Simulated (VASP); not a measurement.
# MnNi3 (Pm-3m) in VASP: a series of runs

One crystal, MnNi3, is run at these levels: PBEsol; tasks: single point.

Everything below comes from runs of VASP 6.6.1. Logs are shortened: lines on timing, memory, paths and dates and some standing lists are left out, and cuts for length are marked.

### 1 The structure

Symmetry: Pm-3m, No. 221, cubic system. The conventional cell has a = 3.462 Å, b = 3.462 Å, c = 3.462 Å, α = 90.00°, β = 90.00°, γ = 90.00°. Mn (site symmetry m-3m) is surrounded by 12 Ni at 2.45 Å. Around Ni (site symmetry 4/mmm) lie 4 Mn at 2.45 Å and 8 Ni at 2.45 Å.

### 2 Single point, PBEsol, collinear spin, typed start

INCAR reads:

```
  PREC = Accurate
  ENCUT = 520
  EDIFF = 1E-6
  ISMEAR = -1
  SIGMA = 0.1
  LREAL = False
  LASPH = True
  NELM = 150
  ALGO = Normal
  ISIF = 2
  LWAVE = False
  LCHARG = False
  ISPIN = 2
  MAGMOM = 5.2 2 2 2
  LORBIT = 11
  LMAXMIX = 4
  GGA = PS
  NBANDS = 34
```

KPOINTS reads:

```
regular mesh
0
Gamma
  7 7 7
```

POSCAR reads:

```
MnNi3
1.0
    3.4621700170      0.0000000000      0.0000000000
    0.0000000000      3.4621700170      0.0000000000
    0.0000000000      0.0000000000      3.4621700170
Mn Ni
1 3
Direct
    0.0000000000      0.0000000000      0.0000000000
    0.0000000000      0.5000000000      0.5000000000
    0.5000000000      0.0000000000      0.5000000000
    0.5000000000      0.5000000000      0.0000000000
```

Potentials or basis: VASP PAW PBE potentials, release 64 (Mn_pv, Ni).

The run is started by

```console
cat potpaw_PBE.64/Mn_pv/POTCAR potpaw_PBE.64/Ni/POTCAR > POTCAR
mpirun -np 1 vasp_std > vasp.out
```

OUTCAR:

```text
PREC = Accurate
   ENCUT = 520
   EDIFF = 1E-6
   ISMEAR = -1
   LREAL = False
   LASPH = True
   NELM = 150
   ISIF = 2
   ISPIN = 2
   LORBIT = 11
   GGA = PS

 ion  position               nearest neighbor table
   1  0.000  0.000  0.000-   2 2.45   3 2.45   4 2.45   2 2.45   3 2.45   2 2.45   4 2.45   2 2.45
                             3 2.45   4 2.45   3 2.45   4 2.45
   2  0.000  0.500  0.500-   1 2.45   3 2.45   4 2.45   1 2.45   4 2.45   1 2.45   3 2.45   1 2.45
                             3 2.45   4 2.45   4 2.45   3 2.45
   3  0.500  0.000  0.500-   1 2.45   2 2.45   4 2.45   1 2.45   4 2.45   2 2.45   4 2.45   4 2.45
                             1 2.45   2 2.45   1 2.45   2 2.45
   4  0.500  0.500  0.000-   1 2.45   2 2.45   3 2.45   2 2.45   3 2.45   1 2.45   3 2.45   3 2.45
                             1 2.45   2 2.45   2 2.45   1 2.45

  LATTYP: Found a simple cubic cell.
 ALAT       =     3.4621700170

  Lattice vectors:

 A1 = (   3.4621700170,   0.0000000000,   0.0000000000)
 A2 = (   0.0000000000,   3.4621700170,   0.0000000000)
 A3 = (   0.0000000000,   0.0000000000,   3.4621700170)

Analysis of symmetry for initial positions (statically):
=====================================================================
 Subroutine PRICEL returns:
 Original cell was already a primitive cell.

 Routine SETGRP: Setting up the symmetry group for a
 simple cubic supercell.

 Subroutine GETGRP returns: Found 48 space group operations
 (whereof 48 operations were pure point group operations)
 out of a pool of 48 trial point group operations.

The static configuration has the point symmetry O_h .

Analysis of symmetry for dynamics (positions and initial velocities):
=====================================================================
 Subroutine PRICEL returns:
 Original cell was already a primitive cell.

 Routine SETGRP: Setting up the symmetry group for a
 simple cubic supercell.

 Subroutine GETGRP returns: Found 48 space group operations
 (whereof 48 operations were pure point group operations)
 out of a pool of 48 trial point group operations.

The dynamic configuration has the point symmetry O_h .

Analysis of structural, dynamic, and magnetic symmetry:
=====================================================================
 Subroutine PRICEL returns:
 Original cell was already a primitive cell.

 Routine SETGRP: Setting up the symmetry group for a
 simple cubic supercell.

 Subroutine GETGRP returns: Found 48 space group operations
 (whereof 48 operations were pure point group operations)
 out of a pool of 48 trial point group operations.

The overall configuration has the point symmetry O_h .

 Subroutine INISYM returns: Found 48 space group operations
 (whereof 48 operations are pure point group operations),
 and found     1 'primitive' translations

----------------------------------------------------------------------------------------

                                     Primitive cell

  volume of cell :      41.4997

  direct lattice vectors                    reciprocal lattice vectors
     3.462170017  0.000000000  0.000000000     0.288836191  0.000000000  0.000000000
     0.000000000  3.462170017  0.000000000     0.000000000  0.288836191  0.000000000
     0.000000000  0.000000000  3.462170017     0.000000000  0.000000000  0.288836191

  length of vectors
     3.462170017  3.462170017  3.462170017     0.288836191  0.288836191  0.288836191

  position of ions in fractional coordinates (direct lattice)
     0.000000000  0.000000000  0.000000000
     0.000000000  0.500000000  0.500000000
     0.500000000  0.000000000  0.500000000
     0.500000000  0.500000000  0.000000000

  ion indices of the primitive-cell ions
   primitive index   ion index
                 1           1
                 2           2
                 3           3
                 4           4

----------------------------------------------------------------------------------------

 KPOINTS: regular mesh

Automatic generation of k-mesh.
 Grid dimensions read from file:
 generate k-points for:    7    7    7

 Generating k-lattice:

  Cartesian coordinates                     Fractional coordinates (reciprocal lattice)
     0.041262313  0.000000000  0.000000000     0.142857143  0.000000000  0.000000000
     0.000000000  0.041262313  0.000000000     0.000000000  0.142857143  0.000000000
     0.000000000  0.000000000  0.041262313     0.000000000  0.000000000  0.142857143

  Length of vectors
     0.041262313  0.041262313  0.041262313

  Shift w.r.t. Gamma in fractional coordinates (k-lattice)
     0.000000000  0.000000000  0.000000000

 Subroutine IBZKPT returns following result:
 ===========================================

 Found     20 irreducible k-points:

 Following reciprocal coordinates:
            Coordinates               Weight
  0.000000  0.000000  0.000000      1.000000
  0.142857  0.000000  0.000000      6.000000
  0.285714  0.000000  0.000000      6.000000
  0.428571  0.000000  0.000000      6.000000
  0.142857  0.142857  0.000000     12.000000
  0.285714  0.142857  0.000000     24.000000
[... 12 lines left out ...]
  0.428571  0.428571  0.285714     24.000000
  0.428571  0.428571  0.428571      8.000000
   k-points           NKPTS =     20   k-points in BZ     NKDIM =     20   number of bands    NBANDS=     34
   number of dos      NEDOS =    301   number of ions     NIONS =      4
   total plane-waves  NPLWV =  21952
   dimension x,y,z NGX =    28 NGY =   28 NGZ =   28
   dimension x,y,z NGXF=    56 NGYF=   56 NGZF=   56
   ions per type =               1   3
   NGX,Y,Z   is equivalent  to a cutoff of  13.44, 13.44, 13.44 a.u.
   NGXF,Y,Z  is equivalent  to a cutoff of  26.89, 26.89, 26.89 a.u.
 SYSTEM =  unknown system
   PREC   = accura    normal or accurate (medium, high low for compatibility)
   ISTART =      0    job   : 0-new  1-cont  2-samecut
   ICHARG =      2    charge: 1-file 2-atom 10-const
   ISPIN  =      2    spin polarized calculation?
   LNONCOLLINEAR =      F non collinear calculations
   LSORBIT =      F    spin-orbit coupling
   LASPH  =      T    aspherical Exc in radial PAW
   ENCUT  =  520.0 eV  38.22 Ry    6.18 a.u.   6.44  6.44  6.44*2*pi/ulx,y,z
   NELM   =    150;   NELMIN=  2; NELMDL= -5     # of ELM steps
   EDIFF  = 0.1E-05   stopping-criterion for ELM
   LREAL  =      F    real-space projection
   EDIFFG = 0.1E-04   stopping-criterion for IOM
   NSW    =      0    number of steps for IOM
   IBRION =     -1    ionic relax: 0-MD 1-quasi-New 2-CG
   NFREE  =      0    steps in history (QN), initial steepest desc. (CG)
   ISIF   =      2    stress and relaxation
   ISYM   =      2    0-nonsym 1-usesym 2-fastsym
   POTIM  = 0.5000    time-step for ionic-motion
   TEBEG  =    0.0;   TEEND  =   0.0 temperature during run
   PSTRESS=    0.0 pullay stress
   NELECT =      43.0000    total number of electrons
   NUPDOWN=      -1.0000    fix difference up-down
   EMIN   =  10.00;   EMAX   =-10.00  energy-range for DOS
   EFERMI =   0.00;   METHOD = LEGACY
   ISMEAR =    -1;   SIGMA  =   0.10  broadening in eV -4-tet -1-fermi 0-gaus
   EFERMI_NEDOS =   21; number of points for ismear=-14 and -15
   IALGO  =     38    algorithm
   IMIX   =      4    mixing-type and parameters
     AMIX     =   0.40;   BMIX     =  1.00
     AMIX_MAG =   1.60;   BMIX_MAG =  1.00
  volume/ion in A,a.u.               =      10.37        70.01
  Fermi-wavevector in a.u.,A,eV,Ry     =   1.656593  3.130508 37.338491  2.744302
  Thomas-Fermi vector in A             =   2.744491
   LORBIT       =     11    0 simple, 1 ext, 2 COOP (PROOUT), +10 PAW based schemes
   GGA     = PS    functional components
   LHFCALC =     F    Hartree Fock is set to
   AEXX    =    0.0000 exact exchange contribution
   IVDW    =     0    specifies the selected vdW correction
   LEPSILON=     F    determine dielectric tensor
   LRPA    =     F    only Hartree local field effects (RPA)
 spin polarized calculation
  energy-cutoff  :      520.00
  volume of cell :       41.50
 maximum number of plane-waves:      1141
 NGX is ok and might be reduce to    28
   NGX = 13   NGY = 13   NGZ = 13

 number of electron      43.0000000 magnetization      11.2000000

 number of electron      42.9999965 magnetization       4.1971371

 Free energy of the ion-electron system (eV)
  ---------------------------------------------------
  ext. energy  EPLUGINS =         0.00000000
  ---------------------------------------------------
  free energy    TOTEN  =       -28.49674893 eV

  energy without entropy =      -28.35561577  energy(sigma->0) =      -28.42618235

 E-fermi :  10.1978     XC(G=0): -13.8739

 val. band max:       10.1936238488   @ k =   0.2857   0.1429   0.1429
 cond. band min:      10.2131864599   @ k =   0.1429   0.1429   0.1429
 fundamental gap:      0.0195626111
 Fermi energy:        10.1977607738

 spin component 1

 k-point     1 :       0.0000    0.0000    0.0000
  band No.  band energies     occupation
      1     -38.9728      1.00000
      2     -38.9728      1.00000
      3     -38.9728      1.00000
      4       0.8539      1.00000
      5       4.8280      1.00000
      6       4.8280      1.00000
[... 25 lines left out ...]
     32      24.8946      0.00000
     33      24.8946      0.00000

 k-point     2 :       0.1429    0.0000    0.0000
  band No.  band energies     occupation
      1     -38.9751      1.00000
      2     -38.9728      1.00000
      3     -38.9728      1.00000
      4       1.1338      1.00000
      5       4.9157      1.00000
      6       4.9785      1.00000
[... 25 lines left out ...]
     32      24.1139      0.00000
     33      24.1592      0.00000
[... 610 lines left out ...]
     32      28.5703      0.00000
     33      29.5468      0.00000

 k-point    20 :       0.4286    0.4286    0.4286
  band No.  band energies     occupation
      1     -38.9813      1.00000
      2     -38.9809      1.00000
      3     -38.9809      1.00000
      4       4.8378      1.00000
      5       4.9884      1.00000
      6       4.9884      1.00000
[... 25 lines left out ...]
     32      31.2849      0.00000
     33      31.2849      0.00000
 Fermi energy:        10.1977607738

 spin component 2

 k-point     1 :       0.0000    0.0000    0.0000
  band No.  band energies     occupation
      1     -35.8671      1.00000
      2     -35.8671      1.00000
      3     -35.8671      1.00000
      4       1.0063      1.00000
      5       5.6478      1.00000
      6       5.6478      1.00000
[... 25 lines left out ...]
     32      24.9358      0.00000
     33      24.9358      0.00000

 k-point     2 :       0.1429    0.0000    0.0000
  band No.  band energies     occupation
      1     -35.8701      1.00000
      2     -35.8672      1.00000
      3     -35.8672      1.00000
      4       1.2867      1.00000
      5       5.6600      1.00000
      6       5.7992      1.00000
[... 25 lines left out ...]
     32      24.3368      0.00000
     33      24.3368      0.00000
[... 610 lines left out ...]
     32      28.7948      0.00000
     33      29.7196      0.00000

 k-point    20 :       0.4286    0.4286    0.4286
  band No.  band energies     occupation
      1     -35.8776      1.00000
      2     -35.8772      1.00000
      3     -35.8772      1.00000
      4       5.4109      1.00000
      5       5.6346      1.00000
      6       5.6346      1.00000
[... 25 lines left out ...]
     32      31.4085      0.00000
     33      31.4085      0.00000
 [bands above 33 left out]

------------------------ aborting loop because EDIFF is reached ----------------------------------------

  FORCE on cell =-STRESS in cart. coord.  units (eV):
  Direction    XX          YY          ZZ          XY          YZ          ZX
  --------------------------------------------------------------------------------------
  -------------------------------------------------------------------------------------
  Total        2.0740302      2.0740302      2.0740302      0.0000000      0.0000000     -0.0000000
  in kB       80.0719648     80.0719648     80.0719648      0.0000000      0.0000000     -0.0000000
  external PRESSURE =      80.0719648 kB  Pullay stress =       0.0000000 kB

 VOLUME and BASIS-vectors are now :
 -----------------------------------------------------------------------------
  energy-cutoff  :      520.00
  volume of cell :       41.50
      direct lattice vectors                 reciprocal lattice vectors
     3.462170017  0.000000000  0.000000000     0.288836191  0.000000000  0.000000000
     0.000000000  3.462170017  0.000000000     0.000000000  0.288836191  0.000000000
     0.000000000  0.000000000  3.462170017     0.000000000  0.000000000  0.288836191

 POSITION                                       TOTAL-FORCE (eV/Angst)
 -----------------------------------------------------------------------------------
      0.00000      0.00000      0.00000         0.000000      0.000000      0.000000
      0.00000      1.73109      1.73109         0.000000      0.000000      0.000000
      1.73109      0.00000      1.73109         0.000000      0.000000      0.000000
      1.73109      1.73109      0.00000         0.000000      0.000000      0.000000
 -----------------------------------------------------------------------------------
    total drift:                                0.000000      0.000000      0.000000

  FREE ENERGIE OF THE ION-ELECTRON SYSTEM (eV)
  ---------------------------------------------------
  free  energy   TOTEN  =       -28.4967489330 eV

  energy  without entropy=      -28.3556157705  energy(sigma->0) =      -28.42618235

 total charge

# of ion       s       p       d       tot
------------------------------------------
    1        0.394   6.350   5.071  11.816
    2        0.547   0.591   8.362   9.500
    3        0.547   0.591   8.362   9.500
    4        0.547   0.591   8.362   9.500
--------------------------------------------------
tot          2.035   8.124  30.158  40.316

 magnetization (x)

# of ion       s       p       d       tot
------------------------------------------
    1        0.012   0.019   2.897   2.928
    2       -0.017  -0.028   0.453   0.407
    3       -0.017  -0.028   0.453   0.407
    4       -0.017  -0.028   0.453   0.407
--------------------------------------------------
tot         -0.040  -0.066   4.256   4.150
```

Wall time 56 s (1 thread of Intel Xeon 6975P-C (Granite Rapids), shared host); peak memory 0.19 GiB.

What came out:

```
Free energy                                           : -28.4967 eV
Pressure                                              : 8.0 GPa
Band gap on the k mesh                                : none (metal or under the smearing width)
Net moment                                            : 4.20 μB per cell
Site moments                                          : Mn +2.93; Ni +0.41 μB
Valence electrons inside the program's atomic spheres : Mn 11.82; Ni 9.50
```

Caveat: the PAW data sets were made with another functional, which shifts forces and pressure a little.

(Part 1 of 2 ends here.)
